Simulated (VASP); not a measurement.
# BiSb (R3m) in VASP: notebook

The runs below take BiSb through single point, with PBEsol.

Program: VASP 6.6.1. These are calculated values, not measurements. Logs are shortened: lines on timing, memory, paths and dates and some standing lists are left out, and cuts for length are marked.

### 1 The cell of the first run

Symmetry: R3m, No. 160, trigonal system. Conventional cell: a = 4.453 Å, b = 4.453 Å, c = 12.045 Å, α = 90.00°, β = 90.00°, γ = 120.00°. Sb (site symmetry 3m) has 6 Bi at 3.01 to 3.55 Å within 4.0 Å. Within 4.0 Å of Bi (site symmetry 3m) lie 6 Sb at 3.01 to 3.55 Å.

### 2 Single point, PBEsol

INCAR reads:

```
SYSTEM = BiSb
PREC = Accurate
ENCUT = 500
EDIFF = 1E-6
ISMEAR = 0
SIGMA = 0.05
LREAL = .False.
LASPH = .True.
NELM = 120
ALGO = Normal
ISIF = 2
LWAVE = .False.
LCHARG = .False.
GGA = PS
NBANDS = 17
GGA_COMPAT = .False.
```

KPOINTS reads:

```
Automatic mesh
0
Gamma
  6 6 6
  0 0 0
```

POSCAR reads:

```
BiSb
1.0
    2.2262960000      1.2853520000      4.0149015000
   -2.2262960000      1.2853520000      4.0149015000
    0.0000000000     -2.5707050000      4.0149015000
Sb Bi
1 1
Direct
    0.7680310000      0.7680310000      0.7680310000
    0.2319670000      0.2319670000      0.2319670000
```

Potentials or basis: VASP PAW PBE potentials, release 64 (Sb, Bi_d).

Started as:

```
> cat potpaw_PBE.64/Sb/POTCAR potpaw_PBE.64/Bi_d/POTCAR > POTCAR
> mpirun -np 1 vasp_std > vasp.out
```

OUTCAR:

```text
SYSTEM = BiSb
   PREC = Accurate
   ENCUT = 500
   EDIFF = 1E-6
   ISMEAR = 0
   LREAL = .False.
   LASPH = .True.
   NELM = 120
   ISIF = 2
   GGA = PS

 ion  position               nearest neighbor table
   1  0.768  0.768  0.768-   2 3.01   2 3.01   2 3.01   2 3.55   2 3.55   2 3.55
   2  0.232  0.232  0.232-   1 3.01   1 3.01   1 3.01   1 3.55   1 3.55   1 3.55

  LATTYP: Found a trigonal (rhomboedric) cell.
 ALAT       =     4.7673847860
 COS(alpha) =     0.5638504836

  Lattice vectors:

 A1 = (   2.2262960000,   1.2853520000,   4.0149015000)
 A2 = (  -2.2262960000,   1.2853520000,   4.0149015000)
 A3 = (   0.0000000000,  -2.5707050000,   4.0149015000)

Analysis of symmetry for initial positions (statically):
=====================================================================
 Subroutine PRICEL returns:
 Original cell was already a primitive cell.

 Routine SETGRP: Setting up the symmetry group for a
 trigonal (rhombohedral) supercell.

 Subroutine GETGRP returns: Found  6 space group operations
 (whereof  6 operations were pure point group operations)
 out of a pool of 12 trial point group operations.

The static configuration has the point symmetry C_3v.

Analysis of symmetry for dynamics (positions and initial velocities):
=====================================================================
 Subroutine PRICEL returns:
 Original cell was already a primitive cell.

 Routine SETGRP: Setting up the symmetry group for a
 trigonal (rhombohedral) supercell.

 Subroutine GETGRP returns: Found  6 space group operations
 (whereof  6 operations were pure point group operations)
 out of a pool of 12 trial point group operations.

The dynamic configuration has the point symmetry C_3v.

 Subroutine INISYM returns: Found  6 space group operations
 (whereof  6 operations are pure point group operations),
 and found     1 'primitive' translations

----------------------------------------------------------------------------------------

                                     Primitive cell

  volume of cell :      68.9336

  direct lattice vectors                    reciprocal lattice vectors
     2.226296000  1.285352000  4.014901500     0.224588285  0.129666133  0.083024048
    -2.226296000  1.285352000  4.014901500    -0.224588285  0.129666133  0.083024048
     0.000000000 -2.570705000  4.014901500     0.000000000 -0.259332266  0.083024016

  length of vectors
     4.767384786  4.767384786  4.767384844     0.272297992  0.272297992  0.272298020

  position of ions in fractional coordinates (direct lattice)
     0.768031000  0.768031000  0.768031000
     0.231967000  0.231967000  0.231967000

  ion indices of the primitive-cell ions
   primitive index   ion index
                 1           1
                 2           2

----------------------------------------------------------------------------------------

 KPOINTS: Automatic mesh

Automatic generation of k-mesh.
 Grid dimensions read from file:
 generate k-points for:    6    6    6

 Generating k-lattice:

  Cartesian coordinates                     Fractional coordinates (reciprocal lattice)
     0.037431381  0.021611022  0.013837341     0.166666667 -0.000000000  0.000000000
    -0.037431381  0.021611022  0.013837341    -0.000000000  0.166666667  0.000000000
     0.000000000 -0.043222044  0.013837336     0.000000000  0.000000000  0.166666667

  Length of vectors
     0.045382999  0.045382999  0.045383003

  Shift w.r.t. Gamma in fractional coordinates (k-lattice)
     0.000000000  0.000000000  0.000000000

 Subroutine IBZKPT returns following result:
 ===========================================

 Found     32 irreducible k-points:

 Following reciprocal coordinates:
            Coordinates               Weight
  0.000000  0.000000  0.000000      1.000000
  0.166667 -0.000000 -0.000000      6.000000
  0.333333 -0.000000 -0.000000      6.000000
  0.500000  0.000000 -0.000000      3.000000
  0.166667  0.166667 -0.000000      6.000000
  0.333333  0.166667 -0.000000     12.000000
[... 16 lines left out ...]
  0.500000  0.500000  0.166667      6.000000
 -0.333333  0.500000  0.166667     12.000000
 [... further k-points ...]
   k-points           NKPTS =     32   k-points in BZ     NKDIM =     32   number of bands    NBANDS=     17
   number of dos      NEDOS =    301   number of ions     NIONS =      2
   total plane-waves  NPLWV =  46656
   dimension x,y,z NGX =    36 NGY =   36 NGZ =   36
   dimension x,y,z NGXF=    72 NGYF=   72 NGZF=   72
   ions per type =               1   1
   NGX,Y,Z   is equivalent  to a cutoff of  12.55, 12.55, 12.55 a.u.
   NGXF,Y,Z  is equivalent  to a cutoff of  25.11, 25.11, 25.11 a.u.
 SYSTEM =  BiSb
   PREC   = accura    normal or accurate (medium, high low for compatibility)
   ISTART =      0    job   : 0-new  1-cont  2-samecut
   ICHARG =      2    charge: 1-file 2-atom 10-const
   ISPIN  =      1    spin polarized calculation?
   LNONCOLLINEAR =      F non collinear calculations
   LSORBIT =      F    spin-orbit coupling
   LASPH  =      T    aspherical Exc in radial PAW
   ENCUT  =  500.0 eV  36.75 Ry    6.06 a.u.   8.69  8.69  8.69*2*pi/ulx,y,z
   NELM   =    120;   NELMIN=  2; NELMDL= -5     # of ELM steps
   EDIFF  = 0.1E-05   stopping-criterion for ELM
   LREAL  =      F    real-space projection
   EDIFFG = 0.1E-04   stopping-criterion for IOM
   NSW    =      0    number of steps for IOM
   IBRION =     -1    ionic relax: 0-MD 1-quasi-New 2-CG
   NFREE  =      0    steps in history (QN), initial steepest desc. (CG)
   ISIF   =      2    stress and relaxation
   ISYM   =      2    0-nonsym 1-usesym 2-fastsym
   POTIM  = 0.5000    time-step for ionic-motion
   TEBEG  =    0.0;   TEEND  =   0.0 temperature during run
   PSTRESS=    0.0 pullay stress
   NELECT =      20.0000    total number of electrons
   NUPDOWN=      -1.0000    fix difference up-down
   EMIN   =  10.00;   EMAX   =-10.00  energy-range for DOS
   EFERMI =   0.00;   METHOD = LEGACY
   ISMEAR =     0;   SIGMA  =   0.05  broadening in eV -4-tet -1-fermi 0-gaus
   EFERMI_NEDOS =   21; number of points for ismear=-14 and -15
   IALGO  =     38    algorithm
   IMIX   =      4    mixing-type and parameters
     AMIX     =   0.40;   BMIX     =  1.00
     AMIX_MAG =   1.60;   BMIX_MAG =  1.00
  volume/ion in A,a.u.               =      34.47       232.59
  Fermi-wavevector in a.u.,A,eV,Ry     =   1.083780  2.048047 15.981115  1.174579
  Thomas-Fermi vector in A             =   2.219854
   LORBIT       =      0    0 simple, 1 ext, 2 COOP (PROOUT), +10 PAW based schemes
   GGA     = PS    functional components
   LHFCALC =     F    Hartree Fock is set to
   AEXX    =    0.0000 exact exchange contribution
   IVDW    =     0    specifies the selected vdW correction
   LEPSILON=     F    determine dielectric tensor
   LRPA    =     F    only Hartree local field effects (RPA)
 non-spin polarized calculation
 Gauss-broadening in eV      SIGMA  =   0.05
  energy-cutoff  :      500.00
  volume of cell :       68.93
 maximum number of plane-waves:      1768
   NGX = 17   NGY = 17   NGZ = 17

 number of electron      19.9999999 magnetization

 Free energy of the ion-electron system (eV)
  ---------------------------------------------------
  ext. energy  EPLUGINS =         0.00000000
  ---------------------------------------------------
  free energy    TOTEN  =        -8.86167935 eV

  energy without entropy =       -8.86139151  energy(sigma->0) =       -8.86153543

 E-fermi :   5.8805     XC(G=0):  -9.4441

 val. band max:        5.8166482288   @ k =   0.3333   0.1667   0.1667
 cond. band min:       5.9323491869   @ k =   0.5000   0.0000  -0.0000
 fundamental gap:      0.1157009582
 Fermi energy:         5.8804815532

 k-point     1 :       0.0000    0.0000    0.0000
  band No.  band energies     occupation
      1     -16.8386      2.00000
      2     -16.8386      2.00000
      3     -16.8262      2.00000
      4     -16.8239      2.00000
      5     -16.8239      2.00000
      6      -6.6845      2.00000
[... 9 lines left out ...]
     16      11.6376      0.00000
     17      12.4639      0.00000

 k-point     2 :       0.1667   -0.0000   -0.0000
  band No.  band energies     occupation
      1     -16.8405      2.00000
      2     -16.8378      2.00000
      3     -16.8242      2.00000
      4     -16.8240      2.00000
      5     -16.8229      2.00000
      6      -6.4299      2.00000
[... 9 lines left out ...]
     16      11.9230      0.00000
     17      14.0907      0.00000

 k-point     3 :       0.3333   -0.0000   -0.0000
  band No.  band energies     occupation
      1     -16.8444      2.00000
      2     -16.8376      2.00000
      3     -16.8243      2.00000
      4     -16.8199      2.00000
      5     -16.8194      2.00000
      6      -5.7246      2.00000
[... 9 lines left out ...]
     16      13.3624      0.00000
     17      15.9018      0.00000

 k-point     4 :       0.5000    0.0000   -0.0000
  band No.  band energies     occupation
      1     -16.8465      2.00000
      2     -16.8380      2.00000
      3     -16.8244      2.00000
      4     -16.8178      2.00000
      5     -16.8172      2.00000
      6      -5.0851      2.00000
[... 9 lines left out ...]
     16      15.0196      0.00000
     17      15.2723      0.00000
[... 343 lines left out ...]
      1     -16.8470      2.00000
      2     -16.8363      2.00000
      3     -16.8252      2.00000
      4     -16.8180      2.00000
      5     -16.8170      2.00000
      6      -5.2278      2.00000
[... 9 lines left out ...]
     16      14.4017      0.00000
     17      15.2385      0.00000

 k-point    23 :       0.5000    0.5000    0.1667
  band No.  band energies     occupation
      1     -16.8489      2.00000
      2     -16.8346      2.00000
      3     -16.8269      2.00000
      4     -16.8167      2.00000
      5     -16.8165      2.00000
      6      -5.2186      2.00000
[... 9 lines left out ...]
     16      15.0703      0.00000
     17      15.7747      0.00000

 k-point    24 :      -0.3333    0.5000    0.1667
  band No.  band energies     occupation
      1     -16.8487      2.00000
      2     -16.8354      2.00000
      3     -16.8254      2.00000
      4     -16.8182      2.00000
      5     -16.8145      2.00000
      6      -4.8879      2.00000
[... 9 lines left out ...]
     16      15.4258      0.00000
     17      16.2524      0.00000

 [... further k-points ...]

------------------------ aborting loop because EDIFF is reached ----------------------------------------

  FORCE on cell =-STRESS in cart. coord.  units (eV):
  Direction    XX          YY          ZZ          XY          YZ          ZX
  --------------------------------------------------------------------------------------
  -------------------------------------------------------------------------------------
  Total       -0.7552659     -0.7552656     -1.0330790      0.0000000      0.0000001      0.0000000
  in kB      -17.5541260    -17.5541188    -24.0111448      0.0000000      0.0000020      0.0000000
  external PRESSURE =     -19.7064632 kB  Pullay stress =       0.0000000 kB

 VOLUME and BASIS-vectors are now :
 -----------------------------------------------------------------------------
  energy-cutoff  :      500.00
  volume of cell :       68.93
      direct lattice vectors                 reciprocal lattice vectors
     2.226296000  1.285352000  4.014901500     0.224588285  0.129666133  0.083024048
    -2.226296000  1.285352000  4.014901500    -0.224588285  0.129666133  0.083024048
     0.000000000 -2.570705000  4.014901500     0.000000000 -0.259332266  0.083024016

 POSITION                                       TOTAL-FORCE (eV/Angst)
 -----------------------------------------------------------------------------------
      0.00000     -0.00000      9.25071         0.000000     -0.000000      0.053256
      0.00000     -0.00000      2.79397         0.000000      0.000000     -0.053256
 -----------------------------------------------------------------------------------
    total drift:                                0.000000      0.000005     -0.000249

  FREE ENERGIE OF THE ION-ELECTRON SYSTEM (eV)
  ---------------------------------------------------
  free  energy   TOTEN  =        -8.8616793478 eV

  energy  without entropy=       -8.8613915109  energy(sigma->0) =       -8.86153543
```

Wall time 39 s (1 thread of Intel Xeon 8481C, shared host); peak memory 0.22 GiB.

Results:

* Free energy: -8.8617 eV
* Pressure: -2.0 GPa
* Largest force: 0.053 eV/Å
* Band gap on the k mesh: 0.12 eV (least direct gap 0.38 eV)

Forces in eV/Å, atoms in the order of the input:
```
Sb   0.000  0.000  0.053
Bi   0.000  0.000 -0.053
```

Stress tensor (GPa, compression positive):
```
-1.76  0.00  0.00
 0.00 -1.76  0.00
 0.00  0.00 -2.40
```

Caveat: the PAW data sets were made with another functional, which shifts forces and pressure a little; spin-orbit coupling is left out, which moves the levels of the heavy elements.

### 3 Single point, PBEsol

This run uses another cell than the first one, of 33.44 Å³/atom.

INCAR reads:

```
ALGO     = Normal         # electronic algorithm
EDIFF    = 1E-6           # SCF threshold, eV
ENCUT    = 500            # plane-wave cutoff, eV
GGA      = PS             # functional
GGA_COMPAT= F            
ISIF     = 2              # what is computed and relaxed
ISMEAR   = 0              # smearing method
LASPH    = T              # aspherical terms in the spheres
LCHARG   = T              # write CHGCAR
LELF     = T              # ELF
LREAL    = F              # projectors in reciprocal space
LVHAR    = T            
LWAVE    = F              # write WAVECAR
NBANDS   = 17             # bands
NELM     = 120            # most SCF steps
PREC     = Accurate       # precision mode
SIGMA    = 0.05           # smearing width, eV
```

KPOINTS reads:

```
k-points
0
Gamma
  6 6 6
```

POSCAR reads:

```
BiSb
1.0
    2.2262960000      1.2853520000      3.8956470000
   -2.2262960000      1.2853520000      3.8956470000
    0.0000000000     -2.5707050000      3.8956470000
Sb Bi
1 1
Direct
    0.7680310000      0.7680310000      0.7680310000
    0.2319670000      0.2319670000      0.2319670000
```

Potentials or basis: VASP PAW PBE potentials, release 64 (Sb, Bi_d).

Started as:

```
> cat potpaw_PBE.64/Sb/POTCAR potpaw_PBE.64/Bi_d/POTCAR > POTCAR
> mpirun -np 1 vasp_std > vasp.out
```

Run time: 26 s. Hardware: 1 thread of Intel Xeon 8481C, shared host; peak memory 0.22 GiB.

It converged, with:

```yaml
Free_energy: -8.8815 eV
Pressure: -0.8 GPa
Largest_force: 0.137 eV/Å
Band_gap_on_the_k_mesh: 0.12 eV (least direct gap 0.38 eV)
```

Forces in eV/Å, atoms in the order of the input:
```
Sb   0.000  0.000 -0.137
Bi   0.000  0.000  0.137
```

Levels at points of the mesh, in eV from the valence-band top:
| k point | band 8 | band 9 | band 10 | band 11 | band 12 | band 13 |
| --- | --- | --- | --- | --- | --- | --- |
| (0.00, 0.00, 0.00) | -1.47 | -1.26 | -1.26 | 2.33 | 2.98 | 2.98 |
| (0.50, 0.00, 0.00) | -1.41 | -1.40 | -0.26 | 0.12 | 0.65 | 1.13 |
| (0.50, 0.50, 0.00) | -4.71 | -3.04 | -2.99 | 2.10 | 5.05 | 5.65 |
| (0.50, 0.50, 0.50) | -0.77 | -0.77 | -0.70 | 0.72 | 0.72 | 1.21 |

Caveat: the PAW data sets were made with another functional, which shifts forces and pressure a little; spin-orbit coupling is left out, which moves the levels of the heavy elements. A k mesh can miss the band edges.

### 4 Single point, PBEsol

This run uses another cell than the first one, of 33.10 Å³/atom.

INCAR reads:

```
SYSTEM = BiSb
PREC = Accurate
ENCUT = 500
EDIFF = 1E-6
ISMEAR = 0
SIGMA = 0.05
LREAL = .FALSE.
LASPH = .TRUE.
NELM = 120
ALGO = Normal
ISIF = 2
LWAVE = .FALSE.
LCHARG = .TRUE.
GGA = PS
LELF = .TRUE.
LVHAR = .TRUE.
NBANDS = 17
GGA_COMPAT = .FALSE.
```

KPOINTS reads:

```
regular mesh
0
G
  6 6 6
  0 0 0
```

POSCAR reads:

```
BiSb
1.0
    2.2262960000      1.2853520000      3.8558955000
   -2.2262960000      1.2853520000      3.8558955000
    0.0000000000     -2.5707050000      3.8558955000
Sb Bi
1 1
Direct
    0.7680310000      0.7680310000      0.7680310000
    0.2319670000      0.2319670000      0.2319670000
```

Started as:

```
> cat potpaw_PBE.64/Sb/POTCAR potpaw_PBE.64/Bi_d/POTCAR > POTCAR
> mpirun -np 1 vasp_std > vasp.out
```

Run time: 50 s. Hardware: 1 thread of Intel Xeon 8481C, shared host; peak memory 0.22 GiB.

Results (log left out):

```yaml
Free_energy: -8.8833 eV
Pressure: -0.3 GPa
Largest_force: 0.197 eV/Å
Band_gap_on_the_k_mesh: 0.12 eV (least direct gap 0.39 eV)
```

Forces on the atoms (eV/Å):
```
Sb   0.000  0.000 -0.197
Bi   0.000  0.000  0.197
```

Stress tensor (GPa, compression positive):
```
-0.40  0.00  0.00
 0.00 -0.40  0.00
 0.00  0.00 -0.14
```

Levels at points of the mesh, in eV from the valence-band top:
| k point | band 8 | band 9 | band 10 | band 11 | band 12 | band 13 |
| --- | --- | --- | --- | --- | --- | --- |
| (0.00, 0.00, 0.00) | -1.42 | -1.31 | -1.31 | 2.36 | 3.01 | 3.01 |
| (0.50, 0.00, 0.00) | -1.42 | -1.35 | -0.26 | 0.12 | 0.69 | 1.11 |
| (0.50, 0.50, 0.00) | -4.77 | -3.06 | -3.05 | 2.08 | 5.13 | 5.70 |
| (0.50, 0.50, 0.50) | -0.81 | -0.81 | -0.74 | 0.67 | 0.67 | 1.19 |

Caveat: the PAW data sets were made with another functional, which shifts forces and pressure a little; spin-orbit coupling is left out, which moves the levels of the heavy elements. A k mesh can miss the band edges.

(Part 1 of 3 ends here.)
